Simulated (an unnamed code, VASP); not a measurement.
## Ag3SI in two plane-wave programs

Aim: how closely do two programs agree when they are given the same cell, functional and k mesh?

Program: the unnamed code. Level of theory: plane waves, with VASP 6.6.1 beside it; electric field gradients at LDA. Results are calculated unless marked as measured.

## (1) The structure

It takes space group Pm-3m (No. 221, cubic). The conventional cell has a = 4.890 Å, b = 4.890 Å, c = 4.890 Å, α = 90.00°, β = 90.00°, γ = 90.00°. Nearest to I lie 12 Ag at 3.46 Å. Nearest to Ag lie 2 S at 2.44 Å and 8 Ag at 3.46 Å and 4 I at 3.46 Å. Nearest to S lie 6 Ag at 2.44 Å. Farther neighbours and most contacts between anions are not listed.

## (2) the unnamed code: electric field gradients, LDA

The unnamed code runs on its default PAW (the set named soft_2) files.

Field gradients test the density near the nuclei, where the PAW reconstruction matters most.

input.yaml reads:

```yaml
crystal:
  lattice:
    - [4.89, 0.0, 0.0]
    - [0.0, 4.89, 0.0]
    - [0.0, 0.0, 4.89]
  atoms:
    - { symbol: I, position: [0.0, 0.0, 0.0] }
    - { symbol: Ag, position: [0.5, 0.5, 0.0] }
    - { symbol: Ag, position: [0.0, 0.5, 0.5] }
    - { symbol: Ag, position: [0.5, 0.0, 0.5] }
    - { symbol: S, position: [0.5, 0.5, 0.5] }
hamiltonian:
  xc: lda
  pseudopotentials: { kind: paw }
kpoints:
  mp_grid: { grid: [6, 6, 6] }
scf:
  occupations: { method: fermi_dirac, width: 0.05 }
  n_extra_bands: 5
output:
  forces: true
  stress: true
  eigenvalues: true
  efg: {}
```

Run with:

```bash
dft run input.yaml --threads 2 --pin off --max-ram 4608MiB --backend cpu --events-out ev --progress --plain --runs-dir out
```

Numbers of over 12 decimals in the logs are rounded to 6 here.

The log of the run:

```text
scf.n_extra_bands = 5 over 40 filled bands (N_el = 80.0): the run solves 45 bands
Ag, I: output.efg is read without spin–orbit coupling, which moves field gradients at and beside such atoms by some per cent and up to a factor of two; PAW files take it under magnetization.noncollinear and magnetization.spin_orbit
Engine: dft, x86_64-unknown-linux-gnu
Pseudopotentials: kind: paw
Pseudopotential: I, paw, valence charge 17, recommended cutoff 420 eV (normal), I.paw
Pseudopotential: Ag, paw, valence charge 19, recommended cutoff 420 eV (normal), Ag.paw
Pseudopotential: S, paw, valence charge 6, recommended cutoff 420 eV (normal), S.paw
Functional definition: SPW92
  exchange = slater_x
  correlation = pw_c
Crystal: 5 atoms, lattice volume = 116.930 Å³
Basis set: ecut = 420 eV, 2301 PW (Γ)
Bands: 45, of which v1, the nominal top of the filled ones, is band 40 counted from 1 (39 counted from 0)
Symmetry: 48 space group operations
Space group: Pm-3m (ITA 221), of the structure as read, at distance tolerance 4.9e-5 Å
k-points: 20 of 216
Non-local potential: I, projectors of the file, l = 0: 2, l = 1: 2, l = 2: 2, l = 3: 2
Non-local potential: Ag, projectors of the file, l = 0: 3, l = 1: 2, l = 2: 2, l = 3: 1
Non-local potential: S, projectors of the file, l = 0: 2, l = 1: 2, l = 2: 2
PAW form: soft (Blöchl's): semilocal exchange-correlation on the pseudo side does not see the compensation charge
PAW frozen core: I, regenerated for the run's functional, and the local potential with it (the file was generated under x = pbe(κ = 0.804, μ = 0.219515), c = pbe(β = 0.066725))
PAW frozen core: Ag, regenerated for the run's functional, and the local potential with it (the file was generated under x = pbe(κ = 0.804, μ = 0.219515), c = pbe(β = 0.066725))
PAW frozen core: S, regenerated for the run's functional, and the local potential with it (the file was generated under x = pbe(κ = 0.804, μ = 0.219515), c = pbe(β = 0.066725))
PAW one-centre angular grid: I, 590 points (default); XC on 64 Gauss nodes
PAW one-centre angular grid: Ag, 590 points (default); XC on 64 Gauss nodes
PAW one-centre angular grid: S, 110 points (default); XC on 64 Gauss nodes
Initial density: superposition of atomic densities (neutral atoms: chi_scale 0, normalization atom), corrected by the library's trained network
Initial wavefunctions: pseudopotential atomic-orbital guess
Functional: x = slater, c = lda
SCF iter   1: F=—  HF=-30599.509626 eV  |F-HF|=—  |Δ(HF+E_count)|=         —  Δρ=1.05e-2  dr2=1.40e-1  ethr=1.77e-3  ⟨swp⟩=6.7  Hψ=3379  notcnv=0
preconditioner: auto → Resta (q_TF=auto, 2.561 Å⁻¹)  ε∞=9.8  [insulator: Δε(μ)=0.615 eV  Ē_g=7.857 eV  σ=0.050 eV  W_gap=0.99  n_scr=26 (ndim 8)  ℏωp=23.3 eV  f_vac=0.012  D(μ)=0.00/eV (n_scr^D=0)  ε∞_Penn≈9.8]
SCF iter   2: F=—  HF=-30599.475892 eV  |F-HF|=—  |Δ(HF+E_count)|=   3.37e-2  Δρ=3.57e-3  dr2=1.37e-2  ethr=1.76e-4  ⟨swp⟩=2.0  Hψ=1517  notcnv=0  defer=13
SCF iter   3: F=—  HF=-30599.472436 eV  |F-HF|=—  |Δ(HF+E_count)|=   3.46e-3  Δρ=1.47e-3  dr2=2.25e-3  ethr=1.71e-5  ⟨swp⟩=2.0  Hψ=1226  notcnv=0  defer=13
SCF iter   4: F=—  HF=-30599.471813 eV  |F-HF|=—  |Δ(HF+E_count)|=   6.24e-4  Δρ=2.77e-4  dr2=1.07e-4  ethr=2.82e-6  ⟨swp⟩=2.1  Hψ=1281  notcnv=0  defer=13
SCF iter   5: F=—  HF=-30599.471801 eV  |F-HF|=—  |Δ(HF+E_count)|=   1.17e-5  Δρ=7.09e-5  dr2=5.84e-6  ethr=1.34e-7  ⟨swp⟩=2.1  Hψ=1304  notcnv=0  defer=13
SCF iter   6: F=—  HF=-30599.471798 eV  |F-HF|=—  |Δ(HF+E_count)|=   2.87e-6  Δρ=1.60e-5  dr2=5.16e-7  ethr=7.29e-9  ⟨swp⟩=2.1  Hψ=1087  notcnv=0  defer=13
SCF iter   7: F=-30599.471798 eV  HF=-30599.471798 eV  |F-HF|=3.02e-9  |Δ(HF+E_count)|=   4.88e-9  Δρ=4.79e-6  dr2=2.63e-8  ethr=1.25e-10  ⟨swp⟩=8.4  Hψ=3668  notcnv=0
SCF 1 converged in 7 iterations: F = -30599.471798 eV  dr2 = 2.63e-8
  greatest PAW one-centre occupation: 1.002 electrons in one spin orbital (limit 2), on the Ag atom at site 3 (counted from 0), in its partial waves of l = 0
SCF converged after 7 iterations
Free energy (F): -30599.471798 eV
Harris-Foulkes:  -30599.471798 eV  (|F-HF|=3.02e-9)
Internal energy: -30599.471757 eV  (E = F + TS)
E sigma→0 (E₀):  -30599.471778 eV
Entropy (-TS):   -0.000041 eV (-0.008 meV/atom)
Fermi energy:    10.333917 eV
--- Per-component energies (eV) ---
  E_band       = -1360.865694
  E_kinetic    = 1881.188700
  E_local      = -10412.658954  (includes V_loc(G=0)·N_el)
  E_nonlocal   = 209.379698
  E_hartree    = 4774.574595
  E_xc         = -770.704730
  E_vxc        = -915.137059  (∫ρ·V_xc dr)
  E_paw        = -16545.023775  (= ΣΔE_a)
  E_vpaw       = -1672.777439  (= ΣTr[D̂ρ^β])
  E_aug_tail   = 0.000803  (compensation charges beyond the density's cutoff)
  E_ewald      = -9739.336929
  E_core_change = 3.108835  (= ΣΔE_core)
  E_smearing   = -0.000041  (= −TS)
  E_closure    = 0.000000  (closes the sum)
  Σ components = -30599.471798   (vs F -30599.471798, Δ=0.00e0)
--- Forces (eV/Å), atoms counted from 1 ---
  atom   1  I     -0.00000000    -0.00000000     0.00000000
  atom   2  Ag     0.00000000    -0.00000000     0.00000000
  atom   3  Ag     0.00000000     0.00000000     0.00000000
  atom   4  Ag     0.00000000    -0.00000000     0.00000000
  atom   5  S      0.00000000     0.00000000    -0.00000000
  max |Σ_I F_I| component: 5.24e-28 eV/Å
--- Stress (GPa, compression-positive) ---
       -3.210336      -0.000000       0.000000
       -0.000000      -3.210336       0.000000
        0.000000       0.000000      -3.210336
  P = ⅓ Tr σ = -3.2103 GPa (-32.103 kbar)
--- PAW observables at the nuclei: V_zz in 10²¹ V/m², potentials from the cell's mean, atoms counted from 1 ---
  atom   1  I  V_zz =    +0.000000   η = 0.0000   by run symmetry: forbidden
            electrostatic potential = -8891.181684 V   contact ρ = none
  atom   2  Ag V_zz =   -10.648917   η = 0.0000   by run symmetry: allowed
            electrostatic potential = -7476.738106 V   contact ρ = none
  atom   3  Ag V_zz =   -10.648917   η = 0.0000   by run symmetry: allowed
            electrostatic potential = -7476.738106 V   contact ρ = none
  atom   4  Ag V_zz =   -10.648917   η = 0.0000   by run symmetry: allowed
            electrostatic potential = -7476.738106 V   contact ρ = none
  atom   5  S  V_zz =    +0.000000   η = 0.0000   by run symmetry: forbidden
            electrostatic potential = -1635.907356 V   contact ρ = none
--- Band table (eV; the first three rows and the last of 20) ---
  k-point 0: bands = [... 36 lower, 7.1282, 8.3313, 8.3313, 8.3313, 10.5914, 11.8670, 11.8670, 17.4557, ... 1 higher]
  k-point 1: bands = [... 36 lower, 7.2603, 8.2850, 8.4644, 8.4644, 11.2972, 11.9575, 12.3689, 16.2132, ... 1 higher]
  k-point 2: bands = [... 36 lower, 7.6626, 8.2559, 8.6886, 8.6886, 12.2068, 12.5306, 13.6499, 14.8775, ... 1 higher]
  k-point 19: bands = [... 36 lower, 7.0540, 8.8803, 8.8803, 8.8803, 14.8489, 14.8489, 14.8489, 15.2308, ... 1 higher]
```

Wall time 2.6 s (2 threads of Intel Xeon Platinum 8488C (Sapphire Rapids), shared host); peak memory 0.51 GiB.

The run ends at a pressure of -3.21 GPa.

(Continued in part 2 of 2.)

[Lines on the potential files, build, host, timing and source positions are cut from VASP's logs without a mark.]

[Logs are printed without paths, hosts, clocks, repeated set-up lines and the standing remarks that a program may print on its own settings, such as how far it seeks lower states.]

[Hosts, paths, dates, database ids (printed as entryN), source tags and the programs' standing remarks are cut or masked in the printed files.]
